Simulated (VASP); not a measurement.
# LaCo2P2 (I4/mmm) in VASP: single point with r2SCAN

Aim: the single point of LaCo2P2 with r2SCAN.

Program: VASP 6.6.1. These are calculated values, not measurements. Logs are shortened: lines on timing, memory, paths and dates and some standing lists are left out, and cuts for length are marked.

## Step 1: The cell of the first run

The structure is tetragonal, space group I4/mmm (No. 139). The conventional cell has a = 3.811 Å, b = 3.811 Å, c = 10.974 Å, α = 90.00°, β = 90.00°, γ = 90.00°. La (site symmetry 4/mmm) has 10 P at 3.16 to 3.84 Å and 8 Co at 3.34 Å and 4 La at 3.81 Å within 4.2 Å. Co (site symmetry -4m2) has 4 P at 2.20 Å and 4 Co at 2.69 Å within 2.9 Å. Within 2.9 Å of P (site symmetry 4mm) lie 4 Co at 2.20 Å.

## Step 2: Single point, r2SCAN, collinear spin, ferromagnetic start

Input file POSCAR:

```
LaCo2P2
1.0
   -1.9054757677      1.9054757677      5.4869618016
    1.9054757677     -1.9054757677      5.4869618016
    1.9054757677      1.9054757677     -5.4869618016
La Co P
1 2 2
Direct
    0.0000000000      0.0000000000      0.0000000000
    0.7500000000      0.2500000000      0.5000000000
    0.2500000000      0.7500000000      0.5000000000
    0.3503519657      0.3503519657      0.0000000000
    0.6496480343      0.6496480343      0.0000000000
```

Input file INCAR.step1:

```
PREC = Accurate
ENCUT = 520
ISMEAR = 0
SIGMA = 0.1
LREAL = False
LASPH = True
NELM = 150
ISPIN = 2
MAGMOM = 0 3 3 0 0
LMAXMIX = 6
NBANDS = 32
GGA = PE
ALGO = Normal
EDIFF = 1E-4
LWAVE = True
LCHARG = False
KPAR = 4
```

Input file INCAR.step2:

```
PREC = Accurate
ENCUT = 520
EDIFF = 1E-7
ISMEAR = 0
SIGMA = 0.1
LREAL = False
LASPH = True
NELM = 150
ALGO = Normal
ISIF = 2
LWAVE = False
LCHARG = False
ISPIN = 2
MAGMOM = 0 3 3 0 0
LORBIT = 11
LMAXMIX = 6
METAGGA = R2SCAN
LMIXTAU = True
NBANDS = 32
ISTART = 1
KPAR = 4
```

Input file KPOINTS:

```
regular mesh
0
Gamma
  12 12 12
```

Potentials or basis: VASP PAW PBE potentials, release 64 (La, Co, P).

Launch:

```sh
$ cat potpaw_PBE.64/La/POTCAR potpaw_PBE.64/Co/POTCAR potpaw_PBE.64/P/POTCAR > POTCAR
$ cp INCAR.step1 INCAR
$ mpirun -np 4 vasp_std > vasp.out
$ cp INCAR.step2 INCAR
$ mpirun -np 4 vasp_std > vasp.out
```

OUTCAR:

```text
PREC = Accurate
   ENCUT = 520
   EDIFF = 1E-7
   ISMEAR = 0
   LREAL = False
   LASPH = True
   NELM = 150
   ISIF = 2
   ISPIN = 2
   LORBIT = 11
   METAGGA = R2SCAN
   ISTART = 1

 ion  position               nearest neighbor table
   1  0.000  0.000  0.000-   5 3.16   5 3.16   4 3.16   5 3.16   4 3.16   4 3.16   5 3.16   4 3.16
                             2 3.34   3 3.34   2 3.34   3 3.34   2 3.34   2 3.34   3 3.34   3 3.34
   2  0.750  0.250  0.500-   4 2.20   5 2.20   4 2.20   5 2.20   3 2.69   3 2.69   3 2.69   3 2.69
                             1 3.34   1 3.34   1 3.34   1 3.34
   3  0.250  0.750  0.500-   4 2.20   5 2.20   4 2.20   5 2.20   2 2.69   2 2.69   2 2.69   2 2.69
                             1 3.34   1 3.34   1 3.34   1 3.34
   4  0.350  0.350  0.000-   3 2.20   2 2.20   2 2.20   3 2.20   1 3.16   1 3.16   1 3.16   1 3.16

   5  0.650  0.650  0.000-   3 2.20   2 2.20   2 2.20   3 2.20   1 3.16   1 3.16   1 3.16   1 3.16

  LATTYP: Found a body centered tetragonal cell.
 ALAT       =     3.8109515354
 C/A-ratio  =     2.8795757441

  Lattice vectors:

 A1 = (  -1.9054757677,   1.9054757677,   5.4869618016)
 A2 = (   1.9054757677,  -1.9054757677,   5.4869618016)
 A3 = (   1.9054757677,   1.9054757677,  -5.4869618016)

Analysis of symmetry for initial positions (statically):
=====================================================================
 Subroutine PRICEL returns:
 Original cell was already a primitive cell.

 Routine SETGRP: Setting up the symmetry group for a
 body centered tetragonal supercell.

 Subroutine GETGRP returns: Found 16 space group operations
 (whereof 16 operations were pure point group operations)
 out of a pool of 16 trial point group operations.

The static configuration has the point symmetry D_4h.

Analysis of symmetry for dynamics (positions and initial velocities):
=====================================================================
 Subroutine PRICEL returns:
 Original cell was already a primitive cell.

 Routine SETGRP: Setting up the symmetry group for a
 body centered tetragonal supercell.

 Subroutine GETGRP returns: Found 16 space group operations
 (whereof 16 operations were pure point group operations)
 out of a pool of 16 trial point group operations.

The dynamic configuration has the point symmetry D_4h.

Analysis of structural, dynamic, and magnetic symmetry:
=====================================================================
 Subroutine PRICEL returns:
 Original cell was already a primitive cell.

 Routine SETGRP: Setting up the symmetry group for a
 body centered tetragonal supercell.

 Subroutine GETGRP returns: Found 16 space group operations
 (whereof 16 operations were pure point group operations)
 out of a pool of 16 trial point group operations.

The overall configuration has the point symmetry D_4h.

 Subroutine INISYM returns: Found 16 space group operations
 (whereof 16 operations are pure point group operations),
 and found     1 'primitive' translations

----------------------------------------------------------------------------------------

                                     Primitive cell

  volume of cell :      79.6891

  direct lattice vectors                    reciprocal lattice vectors
    -1.905475768  1.905475768  5.486961802     0.000000000  0.262401658  0.091125110
     1.905475768 -1.905475768  5.486961802     0.262401658  0.000000000  0.091125110
     1.905475768  1.905475768 -5.486961802     0.262401658  0.262401658  0.000000000

  length of vectors
     6.112971913  6.112971913  6.112971913     0.277774037  0.277774037  0.371091983

  position of ions in fractional coordinates (direct lattice)
     0.000000000  0.000000000  0.000000000
     0.750000000  0.250000000  0.500000000
     0.250000000  0.750000000  0.500000000
     0.350351966  0.350351966  0.000000000
     0.649648034  0.649648034  0.000000000

  ion indices of the primitive-cell ions
   primitive index   ion index
                 1           1
                 2           2
                 3           3
                 4           4
[... 34 lines left out ...]
  0.333333 -0.000000  0.000000      8.000000
  0.416667 -0.000000  0.000000      8.000000
[... 16 lines left out ...]
  0.500000  0.166667  0.000000     16.000000
 -0.416667  0.166667  0.000000     16.000000
 [... further k-points ...]
   k-points           NKPTS =    163   k-points in BZ     NKDIM =    163   number of bands    NBANDS=     32
   number of dos      NEDOS =    301   number of ions     NIONS =      5
   total plane-waves  NPLWV = 110592
   dimension x,y,z NGX =    48 NGY =   48 NGZ =   48
   dimension x,y,z NGXF=    96 NGYF=   96 NGZF=   96
   ions per type =               1   2   2
   NGX,Y,Z   is equivalent  to a cutoff of  13.05, 13.05, 13.05 a.u.
   NGXF,Y,Z  is equivalent  to a cutoff of  26.11, 26.11, 26.11 a.u.
 SYSTEM =  unknown system
   PREC   = accura    normal or accurate (medium, high low for compatibility)
   ISTART =      1    job   : 0-new  1-cont  2-samecut
   ICHARG =      0    charge: 1-file 2-atom 10-const
   ISPIN  =      2    spin polarized calculation?
   LNONCOLLINEAR =      F non collinear calculations
   LSORBIT =      F    spin-orbit coupling
   LASPH  =      T    aspherical Exc in radial PAW
   ENCUT  =  520.0 eV  38.22 Ry    6.18 a.u.  11.37 11.37 11.37*2*pi/ulx,y,z
   NELM   =    150;   NELMIN=  2; NELMDL=  0     # of ELM steps
   EDIFF  = 0.1E-06   stopping-criterion for ELM
   LREAL  =      F    real-space projection
   EDIFFG = 0.1E-05   stopping-criterion for IOM
   NSW    =      0    number of steps for IOM
   IBRION =     -1    ionic relax: 0-MD 1-quasi-New 2-CG
   NFREE  =      0    steps in history (QN), initial steepest desc. (CG)
   ISIF   =      2    stress and relaxation
   ISYM   =      2    0-nonsym 1-usesym 2-fastsym
   POTIM  = 0.5000    time-step for ionic-motion
   TEBEG  =    0.0;   TEEND  =   0.0 temperature during run
   PSTRESS=    0.0 pullay stress
   NELECT =      39.0000    total number of electrons
   NUPDOWN=      -1.0000    fix difference up-down
   EMIN   =  10.00;   EMAX   =-10.00  energy-range for DOS
   EFERMI =   0.00;   METHOD = LEGACY
   ISMEAR =     0;   SIGMA  =   0.10  broadening in eV -4-tet -1-fermi 0-gaus
   EFERMI_NEDOS =   21; number of points for ismear=-14 and -15
   IALGO  =     38    algorithm
   IMIX   =      4    mixing-type and parameters
     AMIX     =   0.40;   BMIX     =  1.00
     AMIX_MAG =   1.60;   BMIX_MAG =  1.00
  volume/ion in A,a.u.               =      15.94       107.55
  Fermi-wavevector in a.u.,A,eV,Ry     =   1.290120  2.437973 22.645667  1.664410
  Thomas-Fermi vector in A             =   2.421971
   LORBIT       =     11    0 simple, 1 ext, 2 COOP (PROOUT), +10 PAW based schemes
   METAGGA = R2SCAN    functional components
   LHFCALC =     F    Hartree Fock is set to
   AEXX    =    0.0000 exact exchange contribution
   IVDW    =     0    specifies the selected vdW correction
   LEPSILON=     F    determine dielectric tensor
   LRPA    =     F    only Hartree local field effects (RPA)
 spin polarized calculation
 Gauss-broadening in eV      SIGMA  =   0.10
  energy-cutoff  :      520.00
  volume of cell :       79.69
 maximum number of plane-waves:      2167
 NGX is ok and might be reduce to    48
   NGX = 23   NGY = 23   NGZ = 23

 number of electron      39.0000003 magnetization       1.3630135

 Free energy of the ion-electron system (eV)
  ---------------------------------------------------
  ext. energy  EPLUGINS =         0.00000000
  ---------------------------------------------------
  free energy    TOTEN  =       -79.29329596 eV

  energy without entropy =      -79.27861404  energy(sigma->0) =      -79.28595500

 E-fermi :  10.0688     XC(G=0): -12.2944

 val. band max:       10.0656370812   @ k =   0.5000   0.5000   0.1667
 cond. band min:      10.0702579220   @ k =   0.4167   0.0833   0.0000
 fundamental gap:      0.0046208407
 Fermi energy:        10.0688205422

 spin component 1

 k-point     1 :       0.0000    0.0000    0.0000
  band No.  band energies     occupation
      1     -23.6448      1.00000
      2      -7.1758      1.00000
      3      -6.7165      1.00000
      4      -6.7165      1.00000
      5      -3.4007      1.00000
      6      -0.7418      1.00000
[... 805 lines left out ...]
     30      13.3792      0.00000
     31      13.7527      0.00000

 [... further k-points ...]

 spin component 2

 k-point     1 :       0.0000    0.0000    0.0000
  band No.  band energies     occupation
      1     -23.6484      1.00000
      2      -7.1816      1.00000
      3      -6.7046      1.00000
      4      -6.7046      1.00000
      5      -3.4440      1.00000
      6      -0.7109      1.00000
[... 805 lines left out ...]
     30      13.4764      0.00000
     31      13.8895      0.00000

 [... further k-points ...]

 [bands above 31 left out]

------------------------ aborting loop because EDIFF is reached ----------------------------------------

  FORCE on cell =-STRESS in cart. coord.  units (eV):
  Direction    XX          YY          ZZ          XY          YZ          ZX
  --------------------------------------------------------------------------------------
  -------------------------------------------------------------------------------------
  Total       -0.0463821     -0.0463821     -0.1376984      0.0000000      0.0000000     -0.0000000
  in kB       -0.9325278     -0.9325278     -2.7684746      0.0000000      0.0000000     -0.0000000
  external PRESSURE =      -1.5445101 kB  Pullay stress =       0.0000000 kB

 VOLUME and BASIS-vectors are now :
 -----------------------------------------------------------------------------
  energy-cutoff  :      520.00
  volume of cell :       79.69
      direct lattice vectors                 reciprocal lattice vectors
    -1.905475768  1.905475768  5.486961802     0.000000000  0.262401658  0.091125110
     1.905475768 -1.905475768  5.486961802     0.262401658  0.000000000  0.091125110
     1.905475768  1.905475768 -5.486961802     0.262401658  0.262401658  0.000000000

 POSITION                                       TOTAL-FORCE (eV/Angst)
 -----------------------------------------------------------------------------------
      0.00000      0.00000      0.00000        -0.000000     -0.000000      0.000000
      0.00000      1.90548      2.74348        -0.000000     -0.000000      0.000000
      1.90548      0.00000      2.74348        -0.000000     -0.000000     -0.000000
      0.00000      0.00000      3.84474         0.000000      0.000000      0.008111
      0.00000      0.00000      7.12919        -0.000000     -0.000000     -0.008111
 -----------------------------------------------------------------------------------
    total drift:                               -0.000000     -0.000000      0.000000

  FREE ENERGIE OF THE ION-ELECTRON SYSTEM (eV)
  ---------------------------------------------------
  free  energy   TOTEN  =       -79.2932959608 eV

  energy  without entropy=      -79.2786140357  energy(sigma->0) =      -79.28595500

 total charge

# of ion       s       p       d       f       tot
--------------------------------------------------
    1        1.983   5.681   0.714   0.149   8.528
    2        0.477   0.635   7.501   0.000   8.613
    3        0.477   0.635   7.501   0.000   8.613
    4        1.014   1.500   0.000   0.000   2.515
    5        1.014   1.500   0.000   0.000   2.515
--------------------------------------------------
tot          4.966   9.952  15.716   0.149  30.784

 magnetization (x)

# of ion       s       p       d       f       tot
--------------------------------------------------
    1       -0.001  -0.000   0.003  -0.005  -0.003
    2        0.011  -0.006   0.695   0.000   0.699
    3        0.011  -0.006   0.695   0.000   0.699
    4        0.005   0.015   0.000   0.000   0.020
    5        0.005   0.015   0.000   0.000   0.020
--------------------------------------------------
tot          0.031   0.016   1.393  -0.005   1.435
```

Wall time 47 min (4 MPI ranks of AMD EPYC 9R45 (Zen 5), shared host); peak memory 0.99 GiB.

What came out:

```yaml
Free_energy: -79.2933 eV
Pressure: -0.2 GPa
Largest_force: 0.008 eV/Å
Net_moment: 1.36 μB per cell
Site_moments: La -0.00; Co +0.70; P +0.02 μB
Valence_electrons_inside_the_program's_atomic_spheres: La 8.53; Co 8.61; P 2.52
```

Forces in eV/Å, atoms in the order of the input:
```
La   0.000  0.000  0.000
Co   0.000  0.000  0.000
Co   0.000  0.000  0.000
P    0.000  0.000  0.008
P    0.000  0.000 -0.008
```

Levels at points of the mesh, in eV from the Fermi level:
Spin up:
```
           k point  band 17  band 18  band 19  band 20  band 21  band 22  band 23  band 24
(0.00, 0.00, 0.00)    -1.23    -1.20    -1.20    -0.61     1.59     1.59     2.18     2.43
(0.50, 0.00, 0.00)    -1.96    -1.75    -0.07     0.22     0.47     0.98     2.45     2.60
(0.50, 0.50, 0.00)    -1.63    -1.63    -1.34    -1.12    -0.75    -0.67     2.57     2.58
(0.50, 0.50, 0.50)    -1.03    -0.88    -0.88    -0.12     0.28     1.92     1.92     2.02
```
Spin down:
| k point | band 16 | band 17 | band 18 | band 19 | band 20 | band 21 | band 22 | band 23 |
| --- | --- | --- | --- | --- | --- | --- | --- | --- |
| (0.00, 0.00, 0.00) | -1.06 | -0.69 | -0.69 | -0.60 | 0.93 | 1.83 | 1.83 | 2.37 |
| (0.50, 0.00, 0.00) | -1.55 | -1.29 | -1.16 | 0.60 | 0.70 | 0.75 | 1.66 | 2.47 |
| (0.50, 0.50, 0.00) | -1.66 | -1.03 | -1.00 | -1.00 | -0.91 | 0.96 | 1.05 | 2.56 |
| (0.50, 0.50, 0.50) | -1.01 | -0.40 | -0.40 | 0.61 | 0.90 | 0.93 | 2.00 | 2.31 |

Caveat: the PAW data sets were made with another functional, which shifts forces and pressure a little; spin-orbit coupling is left out, which moves the levels of the heavy elements.
